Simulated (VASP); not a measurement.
Energy against volume of CeO$_{2}$ (fluorite). Calculation: PBE GGA with D3 dispersion (zero damping), VASP's PBE PAW potentials (set 64) (plane waves; VASP).

| V (Å³/atom) | E (eV/atom) |
|---|---|
| 12.595 | -8.88529 |
| 12.997 | -8.90897 |
| 13.399 | -8.91656 |
| 13.801 | -8.91068 |
| 14.203 | -8.89321 |

**Question.** Fit a third-order Birch-Murnaghan equation of state.

**Answer.** 
| Item | Value |
|---|---|
| volume per atom | 13.41 Å^3/atom |
| bulk modulus | 179 GPa |
| pressure derivative of the bulk modulus | 4.50 |
| lattice constant a | 5.440 Å |

Measured: bulk modulus 220 GPa (computed value off by -18.6 %), as given by High Pressure Brillouin Spectroscopy and X-ray Diffraction of Cerium Dioxide, PMC8269805; a 5.391 Å at 0 K (computed value off by +0.9 %), as given by Stimac et al., (2024), arXiv:2411.06536 [extrapolated to 0 K]. The calculation is for a static lattice, while the measured bulk modulus holds thermal and zero-point effects, which are part of the difference.

The compound is CeO2 in the fluorite structure. It was relaxed first. The run is not spin-polarised, so no magnetic state was tried.
